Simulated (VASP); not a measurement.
# Si (P6/mmm) in VASP: further runs

Si is run at these levels: PBEsol; tasks: single point, relaxation of cell and atoms.

Program: VASP 6.6.1. These are calculated values, not measurements. Logs are shortened: lines on timing, memory, paths and dates and some standing lists are left out, and cuts for length are marked.

### 1 The cell of the first run

The structure is hexagonal, space group P6/mmm (No. 191). The conventional cell has a = 4.384 Å, b = 4.384 Å, c = 2.591 Å, α = 90.00°, β = 90.00°, γ = 120.00°. Within 3.4 Å of Si (site symmetry 6/mmm) lie 14 Si at 2.59 to 2.84 Å. Si (site symmetry -6m2) has 11 Si at 2.53 to 2.84 Å within 3.3 Å.

### 2 Single point, PBEsol

File INCAR:

```
PREC = Accurate
ENCUT = 520
EDIFF = 1E-6
ISMEAR = 0
SIGMA = 0.1
LREAL = False
LASPH = True
NELM = 100
ALGO = Normal
ISIF = 2
LWAVE = False
LCHARG = False
GGA = PS
NBANDS = 13
```

File KPOINTS:

```
Automatic mesh
0
Gamma
  12 12 16
```

File POSCAR:

```
Si
1.0
    4.3839545494      0.0000000000      0.0000000000
   -2.1919772747      3.7966160088      0.0000000000
    0.0000000000      0.0000000000      2.5910527055
Si
3
Direct
    0.0000000000      0.0000000000      0.0000000000
    0.3333333333      0.6666666667      0.5000000000
    0.6666666667      0.3333333333      0.5000000000
```

Potentials or basis: VASP PAW PBE potentials, release 64 (Si).

On the command line:

```
$ cat potpaw_PBE.64/Si/POTCAR > POTCAR
$ mpirun -np 1 vasp_std > vasp.out
```

OUTCAR:

```text
PREC = Accurate
   ENCUT = 520
   EDIFF = 1E-6
   ISMEAR = 0
   LREAL = False
   LASPH = True
   NELM = 100
   ISIF = 2
   GGA = PS

 ion  position               nearest neighbor table
   1  0.000  0.000  0.000-   2 2.84   3 2.84   2 2.84   3 2.84   2 2.84   2 2.84   3 2.84   3 2.84
                             3 2.84   3 2.84   2 2.84   2 2.84
   2  0.333  0.667  0.500-   3 2.53   3 2.53   3 2.53   1 2.84   1 2.84   1 2.84   1 2.84   1 2.84
                             1 2.84
   3  0.667  0.333  0.500-   2 2.53   2 2.53   2 2.53   1 2.84   1 2.84   1 2.84   1 2.84   1 2.84
                             1 2.84

  LATTYP: Found a hexagonal cell.
 ALAT       =     4.3839545494
 C/A-ratio  =     0.5910309234

  Lattice vectors:

 A1 = (   4.3839545494,   0.0000000000,   0.0000000000)
 A2 = (  -2.1919772747,   3.7966160088,   0.0000000000)
 A3 = (   0.0000000000,   0.0000000000,   2.5910527055)

Analysis of symmetry for initial positions (statically):
=====================================================================
 Subroutine PRICEL returns:
 Original cell was already a primitive cell.

 Routine SETGRP: Setting up the symmetry group for a
 hexagonal supercell.

 Subroutine GETGRP returns: Found 24 space group operations
 (whereof 24 operations were pure point group operations)
 out of a pool of 24 trial point group operations.

The static configuration has the point symmetry D_6h.

Analysis of symmetry for dynamics (positions and initial velocities):
=====================================================================
 Subroutine PRICEL returns:
 Original cell was already a primitive cell.

 Routine SETGRP: Setting up the symmetry group for a
 hexagonal supercell.

 Subroutine GETGRP returns: Found 24 space group operations
 (whereof 24 operations were pure point group operations)
 out of a pool of 24 trial point group operations.

The dynamic configuration has the point symmetry D_6h.

 Subroutine INISYM returns: Found 24 space group operations
 (whereof 24 operations are pure point group operations),
 and found     1 'primitive' translations

----------------------------------------------------------------------------------------

                                     Primitive cell

  volume of cell :      43.1260

  direct lattice vectors                    reciprocal lattice vectors
     4.383954549  0.000000000  0.000000000     0.228104555  0.131696226  0.000000000
    -2.191977275  3.796616009  0.000000000     0.000000000  0.263392452  0.000000000
     0.000000000  0.000000000  2.591052706     0.000000000  0.000000000  0.385943519

  length of vectors
     4.383954549  4.383954549  2.591052706     0.263392452  0.263392452  0.385943519

  position of ions in fractional coordinates (direct lattice)
     0.000000000  0.000000000  0.000000000
     0.333333333  0.666666667  0.500000000
     0.666666667  0.333333333  0.500000000

  ion indices of the primitive-cell ions
   primitive index   ion index
                 1           1
                 2           2
                 3           3

----------------------------------------------------------------------------------------

 KPOINTS: Automatic mesh

Automatic generation of k-mesh.
 Grid dimensions read from file:
 generate k-points for:   12   12   16

 Generating k-lattice:

  Cartesian coordinates                     Fractional coordinates (reciprocal lattice)
     0.019008713  0.010974686  0.000000000     0.083333333  0.000000000  0.000000000
     0.000000000  0.021949371  0.000000000     0.000000000  0.083333333  0.000000000
     0.000000000  0.000000000  0.024121470     0.000000000  0.000000000  0.062500000

  Length of vectors
     0.021949371  0.021949371  0.024121470

  Shift w.r.t. Gamma in fractional coordinates (k-lattice)
     0.000000000  0.000000000  0.000000000

 Subroutine IBZKPT returns following result:
 ===========================================

 Found    171 irreducible k-points:

 Following reciprocal coordinates:
            Coordinates               Weight
  0.000000  0.000000  0.000000      1.000000
  0.083333  0.000000  0.000000      6.000000
  0.166667  0.000000  0.000000      6.000000
  0.250000  0.000000  0.000000      6.000000
  0.333333  0.000000  0.000000      6.000000
  0.416667  0.000000  0.000000      6.000000
[... 16 lines left out ...]
  0.250000  0.000000  0.062500     12.000000
  0.333333  0.000000  0.062500     12.000000
 [... further k-points ...]
   k-points           NKPTS =    171   k-points in BZ     NKDIM =    171   number of bands    NBANDS=     13
   number of dos      NEDOS =    301   number of ions     NIONS =      3
   total plane-waves  NPLWV =  25920
   dimension x,y,z NGX =    36 NGY =   36 NGZ =   20
   dimension x,y,z NGXF=    72 NGYF=   72 NGZF=   40
   ions per type =               3
   NGX,Y,Z   is equivalent  to a cutoff of  13.65, 13.65, 12.83 a.u.
   NGXF,Y,Z  is equivalent  to a cutoff of  27.30, 27.30, 25.66 a.u.
 SYSTEM =  unknown system
   PREC   = accura    normal or accurate (medium, high low for compatibility)
   ISTART =      0    job   : 0-new  1-cont  2-samecut
   ICHARG =      2    charge: 1-file 2-atom 10-const
   ISPIN  =      1    spin polarized calculation?
   LNONCOLLINEAR =      F non collinear calculations
   LSORBIT =      F    spin-orbit coupling
   LASPH  =      T    aspherical Exc in radial PAW
   ENCUT  =  520.0 eV  38.22 Ry    6.18 a.u.   8.15  8.15  4.82*2*pi/ulx,y,z
   NELM   =    100;   NELMIN=  2; NELMDL= -5     # of ELM steps
   EDIFF  = 0.1E-05   stopping-criterion for ELM
   LREAL  =      F    real-space projection
   EDIFFG = 0.1E-04   stopping-criterion for IOM
   NSW    =      0    number of steps for IOM
   IBRION =     -1    ionic relax: 0-MD 1-quasi-New 2-CG
   NFREE  =      0    steps in history (QN), initial steepest desc. (CG)
   ISIF   =      2    stress and relaxation
   ISYM   =      2    0-nonsym 1-usesym 2-fastsym
   POTIM  = 0.5000    time-step for ionic-motion
   TEBEG  =    0.0;   TEEND  =   0.0 temperature during run
   PSTRESS=    0.0 pullay stress
   NELECT =      12.0000    total number of electrons
   NUPDOWN=      -1.0000    fix difference up-down
   EMIN   =  10.00;   EMAX   =-10.00  energy-range for DOS
   EFERMI =   0.00;   METHOD = LEGACY
   ISMEAR =     0;   SIGMA  =   0.10  broadening in eV -4-tet -1-fermi 0-gaus
   EFERMI_NEDOS =   21; number of points for ismear=-14 and -15
   IALGO  =     38    algorithm
   IMIX   =      4    mixing-type and parameters
     AMIX     =   0.40;   BMIX     =  1.00
     AMIX_MAG =   1.60;   BMIX_MAG =  1.00
  volume/ion in A,a.u.               =      14.38        97.01
  Fermi-wavevector in a.u.,A,eV,Ry     =   1.068781  2.019704 15.541852  1.142294
  Thomas-Fermi vector in A             =   2.204440
   LORBIT       =      0    0 simple, 1 ext, 2 COOP (PROOUT), +10 PAW based schemes
   GGA     = PS    functional components
   LHFCALC =     F    Hartree Fock is set to
   AEXX    =    0.0000 exact exchange contribution
   IVDW    =     0    specifies the selected vdW correction
   LEPSILON=     F    determine dielectric tensor
   LRPA    =     F    only Hartree local field effects (RPA)
 non-spin polarized calculation
 Gauss-broadening in eV      SIGMA  =   0.10
  energy-cutoff  :      520.00
  volume of cell :       43.13
 maximum number of plane-waves:      1180
 NGX is ok and might be reduce to    36
   NGX = 17   NGY = 17   NGZ =  9

 number of electron      12.0000000 magnetization

 Free energy of the ion-electron system (eV)
  ---------------------------------------------------
  ext. energy  EPLUGINS =         0.00000000
  ---------------------------------------------------
  free energy    TOTEN  =       -16.11050592 eV

  energy without entropy =      -16.10392598  energy(sigma->0) =      -16.10721595

 E-fermi :  10.0829     XC(G=0): -11.2638

 val. band max:       10.0769437086   @ k =   0.3333   0.0833   0.3750
 cond. band min:      10.1027891503   @ k =   0.2500   0.0000   0.1875
 fundamental gap:      0.0258454417
 Fermi energy:        10.0829159283

 k-point     1 :       0.0000    0.0000    0.0000
  band No.  band energies     occupation
      1      -4.3158      2.00000
      2       5.0454      2.00000
      3       5.2438      2.00000
      4       5.6737      2.00000
      5       5.6737      2.00000
      6       5.7783      2.00000
      7       5.7783      2.00000
      8      15.5254      0.00000
      9      17.1080      0.00000
     10      21.3461      0.00000
     11      21.3461      0.00000
     12      22.2543      0.00000
     13      22.4276      0.00000

 k-point     2 :       0.0833    0.0000    0.0000
  band No.  band energies     occupation
      1      -4.2458      2.00000
      2       3.9549      2.00000
      3       4.5696      2.00000
      4       4.9960      2.00000
      5       6.2438      2.00000
      6       6.5871      2.00000
      7       7.2173      2.00000
      8      15.5854      0.00000
      9      17.1435      0.00000
     10      20.4441      0.00000
     11      20.7591      0.00000
     12      21.9932      0.00000
     13      22.2016      0.00000

 k-point     3 :       0.1667    0.0000    0.0000
  band No.  band energies     occupation
      1      -4.0360      2.00000
      2       2.5583      2.00000
      3       3.9731      2.00000
      4       4.4005      2.00000
      5       7.2153      2.00000
      6       7.5757      2.00000
      7       8.9687      2.00000
      8      15.7654      0.00000
      9      17.1935      0.00000
     10      19.0122      0.00000
     11      19.4001      0.00000
     12      21.2102      0.00000
     13      21.8483      0.00000
[... 305 lines left out ...]
 k-point    23 :       0.2500    0.0000    0.0625
  band No.  band energies     occupation
      1      -3.6028      2.00000
      2       1.3558      2.00000
      3       3.5835      2.00000
      4       4.0155      2.00000
      5       8.3941      2.00000
      6       8.7699      2.00000
      7      10.8966      0.00000
      8      14.3422      0.00000
      9      17.1191      0.00000
     10      17.7755      0.00000
     11      18.8185      0.00000
     12      19.5746      0.00000
     13      20.4873      0.00000

 k-point    24 :       0.3333    0.0000    0.0625
  band No.  band energies     occupation
      1      -3.1151      2.00000
      2       0.1972      2.00000
      3       3.2442      2.00000
      4       3.6840      2.00000
      5       9.6098      2.00000
      6      10.0114      1.68833
      7      12.8111      0.00000
      8      14.6324      0.00000
      9      15.6657      0.00000
     10      16.1003      0.00000
     11      17.9172      0.00000
     12      19.7007      0.00000
     13      20.2281      0.00000

 [... further k-points ...]

------------------------ aborting loop because EDIFF is reached ----------------------------------------

  FORCE on cell =-STRESS in cart. coord.  units (eV):
  Direction    XX          YY          ZZ          XY          YZ          ZX
  --------------------------------------------------------------------------------------
  -------------------------------------------------------------------------------------
  Total        0.0368055      0.0368055      0.0427450     -0.0000000      0.0000000     -0.0000000
  in kB        1.3673652      1.3673652      1.5880246     -0.0000000      0.0000000     -0.0000000
  external PRESSURE =       1.4409183 kB  Pullay stress =       0.0000000 kB

 VOLUME and BASIS-vectors are now :
 -----------------------------------------------------------------------------
  energy-cutoff  :      520.00
  volume of cell :       43.13
      direct lattice vectors                 reciprocal lattice vectors
     4.383954549  0.000000000  0.000000000     0.228104555  0.131696226  0.000000000
    -2.191977275  3.796616009  0.000000000     0.000000000  0.263392452  0.000000000
     0.000000000  0.000000000  2.591052706     0.000000000  0.000000000  0.385943519

 POSITION                                       TOTAL-FORCE (eV/Angst)
 -----------------------------------------------------------------------------------
      0.00000      0.00000      0.00000         0.000000      0.000000     -0.000000
     -0.00000      2.53108      1.29553        -0.000000      0.000000     -0.000000
      2.19198      1.26554      1.29553         0.000000     -0.000000      0.000000
 -----------------------------------------------------------------------------------
    total drift:                               -0.000000     -0.000000     -0.000000

  FREE ENERGIE OF THE ION-ELECTRON SYSTEM (eV)
  ---------------------------------------------------
  free  energy   TOTEN  =       -16.1105059197 eV

  energy  without entropy=      -16.1039259784  energy(sigma->0) =      -16.10721595
```

Wall time 45 s (1 thread of Intel Xeon Platinum 8259CL at 2.50GHz (Skylake/Cascade Lake), shared host); peak memory 0.2 GiB.

Results:

| Item | Value |
| --- | --- |
| Free energy | -16.1105 eV |
| Pressure | 0.1 GPa |
| Band gap on the k mesh | zero (band 6 reaches 12.60 eV, above the bottom of band 7 at 5.78 eV) |

Caveat: the PAW data sets were made with another functional, which shifts forces and pressure a little.

### 3 Single point, PBEsol

File INCAR:

```
ALGO = Normal
EDIFF = 1E-6
ENCUT = 520
GGA = PS
ISIF = 2
ISMEAR = 0
LASPH = T
LCHARG = F
LREAL = F
LWAVE = F
NBANDS = 21
NELM = 60
PREC = Accurate
SIGMA = 0.1
```

File KPOINTS:

```
k-points
0
Gamma
  12 12 8
```

File POSCAR:

```
Si
1.0
    2.1919772747     -3.7966160088      0.0000000000
   -4.3839545494      0.0000000000      0.0000000000
    0.0000000000      0.0000000000     -5.1821054110
Si
6
Direct
    0.0000000000      1.0000000000      0.5000000000
    0.0000000000      1.0000000000      0.0000000000
    0.3333333333      0.6666666667      0.2500000000
    0.3333333333      0.6666666667      0.7500000000
    0.6666666667      0.3333333333      0.2500000000
    0.6666666667      0.3333333333      0.7500000000
```

Potentials or basis: VASP PAW PBE potentials, release 64 (Si).

On the command line:

```
$ cat potpaw_PBE.64/Si/POTCAR > POTCAR
$ mpirun -np 1 vasp_std > vasp.out
```

Run time: 2.4 min. Hardware: 1 thread of AMD EPYC 9R45 (Zen 5), shared host; peak memory 0.24 GiB.

Results (log left out):

```
Free energy            : -32.2210 eV
Pressure               : 0.1 GPa
Band gap on the k mesh : zero (band 12 reaches 11.68 eV, above the bottom of band 13 at 7.06 eV)
```

Levels at points of the mesh, in eV from the Fermi level:
| k point | band 10 | band 11 | band 12 | band 13 | band 14 | band 15 |
| --- | --- | --- | --- | --- | --- | --- |
| (0.00, 0.00, 0.00) | -0.76 | -0.76 | -0.57 | -0.44 | 0.49 | 0.80 |
| (0.50, 0.00, 0.00) | -2.17 | -1.92 | -0.82 | 2.10 | 2.31 | 2.53 |
| (0.00, 0.00, 0.50) | -3.21 | -3.02 | -3.02 | -3.02 | -3.02 | -2.52 |
| (0.50, 0.00, 0.50) | -0.26 | -0.23 | -0.23 | 2.81 | 2.81 | 3.07 |

Caveat: the PAW data sets were made with another functional, which shifts forces and pressure a little.

### 4 Relaxation of cell and atoms, PBEsol

File INCAR:

```
PREC = Accurate ; ENCUT = 600
EDIFF = 1E-7 ; ISMEAR = 0
SIGMA = 0.1 ; LREAL = False
LASPH = True ; NELM = 60
ALGO = Normal ; ISIF = 3
LWAVE = False ; LCHARG = False
GGA = PS ; IBRION = 2
NSW = 80 ; EDIFFG = -0.01
```

File KPOINTS:

```
regular mesh
0
Gamma
  12 12 16
```

File POSCAR:

```
Si
1.0
    4.3832078419      0.0000000000      0.0000000000
   -2.1916039209      3.7959693411      0.0000000000
    0.0000000000      0.0000000000      2.5945453158
Si
3
Direct
    0.0000000000      0.0000000000      0.0000000000
    0.3333333333      0.6666666667      0.5000000000
    0.6666666667      0.3333333333      0.5000000000
```

On the command line:

```
$ cat potpaw_PBE.64/Si/POTCAR > POTCAR
$ mpirun -np 1 vasp_std > vasp.out
```

It took 1.9 min on 1 thread of AMD EPYC 9R45 (Zen 5), shared host; peak memory 0.19 GiB.

The run converged. Its results:

```yaml
Free_energy: -16.1104 eV
Relaxed_volume: 14.40 Å³/atom
Relaxed_cell: a = 4.385 Å, b = 4.385 Å, c = 2.593 Å, α = 90.00°, β = 90.00°, γ = 120.00°
Space_group_after_relaxing_to_0.05_Å: P6/mmm (No. 191)
Energy_gained_by_relaxing: 0.0 meV/atom
Ionic_steps: 2
Pressure_after_relaxing: 0.0 GPa
Band_gap_on_the_k_mesh: zero (band 6 reaches 12.58 eV, above the bottom of band 7 at 5.77 eV)
```

Final structure:
```cif
data_structure
_symmetry_space_group_name_H-M 'P 1'
_symmetry_Int_Tables_number 1
_cell_length_a 4.3854
_cell_length_b 4.3854
_cell_length_c 2.5932
_cell_angle_alpha 90.000
_cell_angle_beta 90.000
_cell_angle_gamma 120.000
_cell_volume 43.19
loop_
_atom_site_label
_atom_site_type_symbol
_atom_site_fract_x
_atom_site_fract_y
_atom_site_fract_z
_atom_site_occupancy
Si1 Si 0.00000 0.00000 0.00000 1
Si2 Si 0.33333 0.66667 0.50000 1
Si3 Si 0.66667 0.33333 0.50000 1
```

Levels at points of the mesh, in eV from the Fermi level:
```
           k point  band 4  band 5  band 6  band 7  band 8  band 9
(0.00, 0.00, 0.00)   -4.40   -4.40   -4.29   -4.29    5.42    7.01
(0.50, 0.00, 0.00)   -6.73    2.10    2.31    2.53    2.89    5.85
(0.00, 0.00, 0.50)   -0.76   -0.56   -0.44    0.48    0.80    0.80
(0.50, 0.00, 0.50)   -6.07   -2.42   -2.18   -1.92   -0.82    5.91
```

Caveat: the PAW data sets were made with another functional, which shifts forces and pressure a little.

### 5 Summary

| task | cell | k mesh | cutoff (eV) | gap on the mesh (eV) | pressure (GPa) |
| --- | --- | --- | --- | --- | --- |
| single point | a = 4.384, b = 4.384, c = 2.591 Å, angles 90.0, 90.0, 120.0°, 3 atoms | 12 × 12 × 16 | 520 | none | 0.1 |
| single point | a = 4.384, b = 4.384, c = 5.182 Å, angles 90.0, 90.0, 120.0°, 6 atoms | 12 × 12 × 8 | 520 | none | 0.1 |
| relaxation of cell and atoms | relaxed from a = 4.383, b = 4.383, c = 2.595 Å, angles 90.0, 90.0, 120.0°, 3 atoms | 12 × 12 × 16 | 600 | none | 0.0 |

Alike in all rows: level PBEsol; potentials or basis VASP PAW PBE potentials, release 64 (Si); no spin polarisation; smearing gaussian 0.1 eV.

Caveats: the PAW data sets were made with another functional, which shifts forces and pressure a little.

Total energies depend on the potentials used, so only differences within one code and one set of settings carry meaning.
